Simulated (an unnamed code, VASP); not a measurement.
# Cross-check of Li31O17 (O_Li) between VASP and the unnamed code, part 2 of 2

One calculation is typed for both programs; each brings its own data sets. How far apart do they land? The cell is taken from a series of runs on this material, whose earlier steps may have relaxed, scaled, displaced or heated it; both programs get it as it stands.

VASP 6.6.1 and the unnamed code.

So far: Set-up; the unnamed code: single point, PBE0.

## (3) VASP: single point, PBE0

Level of this step: PBE0, spin-polarised from a ferromagnetic start; plane waves and PAW (Li_sv, O) (VASP).

The same cell, functional, mesh and smearing now go to VASP, with its own data sets.

Lines of VASP's logs that name or quote its potential files are left out.

The run reads the wave functions of an earlier VASP run, which isn't shown here.

File INCAR:

```
SYSTEM = Li31O17
PREC = Accurate
ENCUT = 650
EDIFF = 1E-06
NELM = 100
ISMEAR = -1
SIGMA = 0.01
LREAL = Auto
ALGO = Normal
LHFCALC = .TRUE.
AEXX = 0.25
GGA = PE
LASPH = .TRUE.
NELECT = 197
NBANDS = 132
ISPIN = 2
MAGMOM = 0 0 -0 -0 0 0 0 0 -0 -0 0 0 -0 0 -0 -0 -0 -0 -0 0 0 0 -0 -0 -0 0 0 0 -0 0.01 -0 0.53 0 -0 0.31 -0 -0 0.01 0.01 -0 0 0 0 0.01 -0 -0 0 0
PRECFOCK = Fast
LORBIT = 11
LWAVE = .FALSE.
LCHARG = .FALSE.
ISIF = 2
NUPDOWN = 1
```

File POSCAR:

```
Li31O17
1.0
   -4.5799670881      4.5799670881      4.5799670881
    4.5799670881     -4.5799670881      4.5799670881
    4.5799670881      4.5799670881     -4.5799670881
Li O
31 17
Direct
    0.0135716834      0.9927081023      0.2591962943
    0.0135987008      0.2585873494      0.9933747310
    0.9884346659      0.4998318804      0.7422550900
    0.9885217074      0.7418127863      0.5004494091
    0.2528810616      0.0062360200      0.0068886711
    0.2549942715      0.2341097069      0.7417232115
    0.2548362195      0.7411574945      0.2346523341
    0.5207221333      0.0069664135      0.7662689939
    0.4925419072      0.2347480758      0.5004987290
    0.4924648635      0.4997522471      0.2352818790
    0.5207849609      0.7656258050      0.0074902743
    0.7465664844      0.9935561367      0.5005287286
    0.7465625982      0.2578976846      0.2585147664
    0.7463946469      0.4998578131      0.9939740662
    0.7576825005      0.7649348115      0.7656293434
    0.0021836826      0.9986943574      0.7499937434
    0.0293776045      0.2719889428      0.5004100406
    0.0293235765      0.4998819117      0.2726402794
    0.0021837764      0.7493884386      0.9993060011
    0.2534639771      0.9732361196      0.5004366350
    0.2385332472      0.2919405951      0.2926292634
    0.2534521925      0.4998722860      0.9738290323
    0.2572739015      0.7277929869      0.7283195613
    0.5033437015      0.0010338879      0.2511535499
    0.5033236265      0.2505155499      0.0016400761
    0.4461147689      0.4998606756      0.7080705436
    0.4466292382      0.7078914035      0.5003986180
    0.7800871779      0.0264851653      0.0270518749
    0.7526497026      0.2503561604      0.7497662102
    0.7163037604      0.4998501785      0.5004453952
    0.7526210941      0.7491484261      0.2509815642
    0.2019489711      0.4999333070      0.5006032729
    0.0101196463      0.0078265254      0.0084571819
    0.0002722702      0.2471827063      0.7418313743
    0.9415974232      0.4998281607      0.5002827465
    0.0001966148      0.7411988204      0.2477316217
    0.2529925973      0.9939738916      0.7531758302
    0.2552096995      0.2039033407      0.5004105212
    0.2552166927      0.4998807580      0.2045033254
    0.2529546165      0.7525649216      0.9945215401
    0.5021547916      0.9918797740      0.5004784371
    0.4962190577      0.2490694620      0.2496801466
    0.5021306630      0.4998586444      0.9924538849
    0.5512090657      0.7958234869      0.7963806002
    0.7588892348      0.0057460790      0.2590703130
    0.7588531268      0.2585160036      0.0063865538
    0.7471130526      0.4998584011      0.7512692102
    0.7470295315      0.7506435432      0.5004750093
```

File KPOINTS:

```
Automatic mesh
0
Gamma
1 1 1
0 0 0
```

The projector-augmented-wave data sets are Li_sv and O (PBE family, release 64).

Command:

```
export OMP_NUM_THREADS=3
mpirun -np 1 vasp_gam
```

Numbers of over 12 decimals in the logs are rounded to 6 here.

What it wrote:

```text
[banner, memory and clock lines left out]
running    1 mpi-ranks, on    1 nodes
[...]
Offloading initialized ...    1 GPUs detected
[...]
LDA part: xc-table for (Slater+PW92), standard interpolation
 found WAVECAR, reading the header
 POSCAR, INCAR and KPOINTS ok, starting setup
[...]
reading WAVECAR
 the WAVECAR file was read successfully
 initial charge from wavefunction
 entering main loop
       N       E                     dE             d eps       ncg     rms          rms(c)
DAV:   1    -0.278592231548E+03   -0.27859E+03   -0.46557E+00   576   0.916E+00    0.136E+00
DAV:   2    -0.278676193870E+03   -0.83962E-01   -0.37636E-01   728   0.158E+00    0.874E-01
DAV:   3    -0.278666090069E+03    0.10104E-01   -0.25198E-02   704   0.527E-01    0.565E-01
DAV:   4    -0.278662429874E+03    0.36602E-02   -0.53646E-03   720   0.214E-01    0.370E-01
[...]
DAV:  11    -0.278660351857E+03   -0.20904E-05   -0.25843E-06   488   0.630E-03    0.927E-03
DAV:  12    -0.278660353124E+03   -0.12677E-05   -0.10592E-06   368   0.443E-03    0.576E-03
DAV:  13    -0.278660353857E+03   -0.73268E-06   -0.51977E-07   336   0.291E-03
   1 F= -.27866035E+03 E0= -.27866035E+03  d E =-.643109E-12  mag=     1.0000
```

OUTCAR, selected parts (step 3):

```text
  Total       14.2492070     14.2513616     14.2480124     -1.0658236      1.0820261     -1.0591950
  in kB       59.4092700     59.4182529     59.4042891     -4.4437422      4.5112955     -4.4161054
  external PRESSURE =      59.4106040 kB  Pullay stress =       0.0000000 kB

 POSITION                                       TOTAL-FORCE (eV/Angst)
 -----------------------------------------------------------------------------------
      5.67152     -3.29730      3.42162         0.006673     -0.004305     -0.001495
      5.67166      3.42758     -3.30302         0.007767     -0.004461      0.001787
      1.16172      5.63729      3.41671         0.002524     -0.000717     -0.000739
      1.16212      3.42196      5.63283         0.002575      0.000511     -0.008700
     -1.09808      1.16118      1.15520        -0.005768      0.000104      0.004380
      3.30142      3.49272     -1.15699         0.001393     -0.006776     -0.007501
      3.30204     -1.15264      3.48692        -0.005245     -0.004014     -0.007727
      1.15650      5.86247     -1.09269         0.001583     -0.000410     -0.006278
      1.11158      3.47295      1.03870        -0.006539      0.006064      0.009062
      1.11096      1.04421      3.46674        -0.004715      0.005684      0.005149
      1.15567     -1.08706      5.85741         0.007062     -0.007772     -0.001980
      3.42361      1.16120      5.67730        -0.005094      0.001313      0.005727
     -1.05408      3.42206      3.41641         0.005175     -0.001586     -0.003540
      3.42324      5.68150      1.15543        -0.002318      0.006283      0.004377
[...]
-----------------------------------------------------------------------------------
    total drift:                               -0.014585      0.019764      0.017353

  FREE ENERGIE OF THE ION-ELECTRON SYSTEM (eV)
  ---------------------------------------------------
  free  energy   TOTEN  =      -278.6603538571 eV

  energy  without entropy=     -278.6603538571  energy(sigma->0) =     -278.66035386

 magnetization (x)
# of ion       s       p       d       tot
------------------------------------------
    1       -0.000  -0.000   0.000  -0.000
    2       -0.000  -0.000   0.000  -0.000
    3       -0.000  -0.001   0.000  -0.002
    4       -0.000  -0.001   0.000  -0.002
    5       -0.000  -0.000   0.000  -0.000
    6       -0.000  -0.000   0.000  -0.000
    7       -0.000  -0.000   0.000  -0.000
    8       -0.000  -0.000   0.000  -0.000
    9       -0.000  -0.000   0.000  -0.000
   10       -0.000  -0.000   0.000  -0.000
   11       -0.000  -0.000   0.000  -0.000
   12       -0.000  -0.000   0.000  -0.000
   13       -0.000  -0.001   0.000  -0.002
[...]
--------------------------------------------------
tot          0.028   0.859   0.000   0.888

[... 2 further parts left out ...]
```

The run ends at a pressure of 5.94 GPa, with forces up to 0.16 eV/Å.

## (4) Differences

Known differences besides the potentials themselves: exact exchange at q = 0 is treated differently, which shows on coarse meshes; VASP keeps PBE cores, the unnamed code makes them for the functional; the cutoff is 420 eV in the unnamed code and 650 eV in VASP (PREC = Accurate, projectors in real space); VASP takes a coarser grid for exact exchange (PRECFOCK = Fast); site moments are counted in spheres of each program's own size. Total energies have different zeros and are not compared.

Compared:

```csv
quantity,unnamed code,VASP,difference
"total moment, fixed by the input (μB)",1.00,1.00,0.00
moment on O32 (μB),0.53,0.52,+0.01
moment on O35 (μB),0.32,0.32,0.00
```

Forces on 8 of the 48 atoms, those with the largest forces and the largest differences (eV/Å; atoms numbered as in POSCAR):

```csv
atom,"unnamed code x, y, z","VASP x, y, z"
Li20,"0.036, -0.035, 0.039","0.015, -0.014, 0.015"
Li22,"0.036, 0.039, -0.035","0.017, 0.014, -0.017"
Li28,"-0.039, -0.034, -0.035","-0.013, -0.017, -0.015"
Li30,"-0.060, 0.060, 0.061","-0.035, 0.035, 0.036"
O32,"0.113, -0.120, -0.115","0.087, -0.093, -0.089"
O35,"-0.060, 0.066, 0.061","-0.082, 0.088, 0.082"
O38,"-0.028, 0.028, -0.021","-0.002, 0.002, -0.009"
O39,"-0.025, -0.018, 0.024","0.000, -0.004, -0.001"
```

The forces differ by 15 meV/Å r.m.s., which is 71.0 % of the r.m.s. force of 0.021 eV/Å (both taken over all components). The cell carries a charge of -2 e against a uniform background, so its pressure also hangs on how the neutralising background is counted, and in a defect's cell a gap may be the spacing between its levels.

## (5) What came out

```yaml
r_m_s_force_difference_single_point_pbe0: 15 meV/Å
```

In words: The r.m.s. force difference is 15 meV/Å (single point, PBE0), beyond the 12 meV/Å picked in this series as the mark of a large difference. What causes the difference of the single point, PBE0 pair stays open here. How closely two codes agree says nothing of how well the functional describes the real material.

[Lines on the potential files, build, host, timing and source positions are cut from VASP's logs without a mark.]

[Logs are printed without paths, hosts, clocks, repeated set-up lines and the standing remarks that a program may print on its own settings, such as how far it seeks lower states.]

[Hosts, paths, dates, database ids (printed as entryN), source tags and the programs' standing remarks are cut or masked in the printed files.]

[VASP runs that did not converge can be left out without a line of their own.]
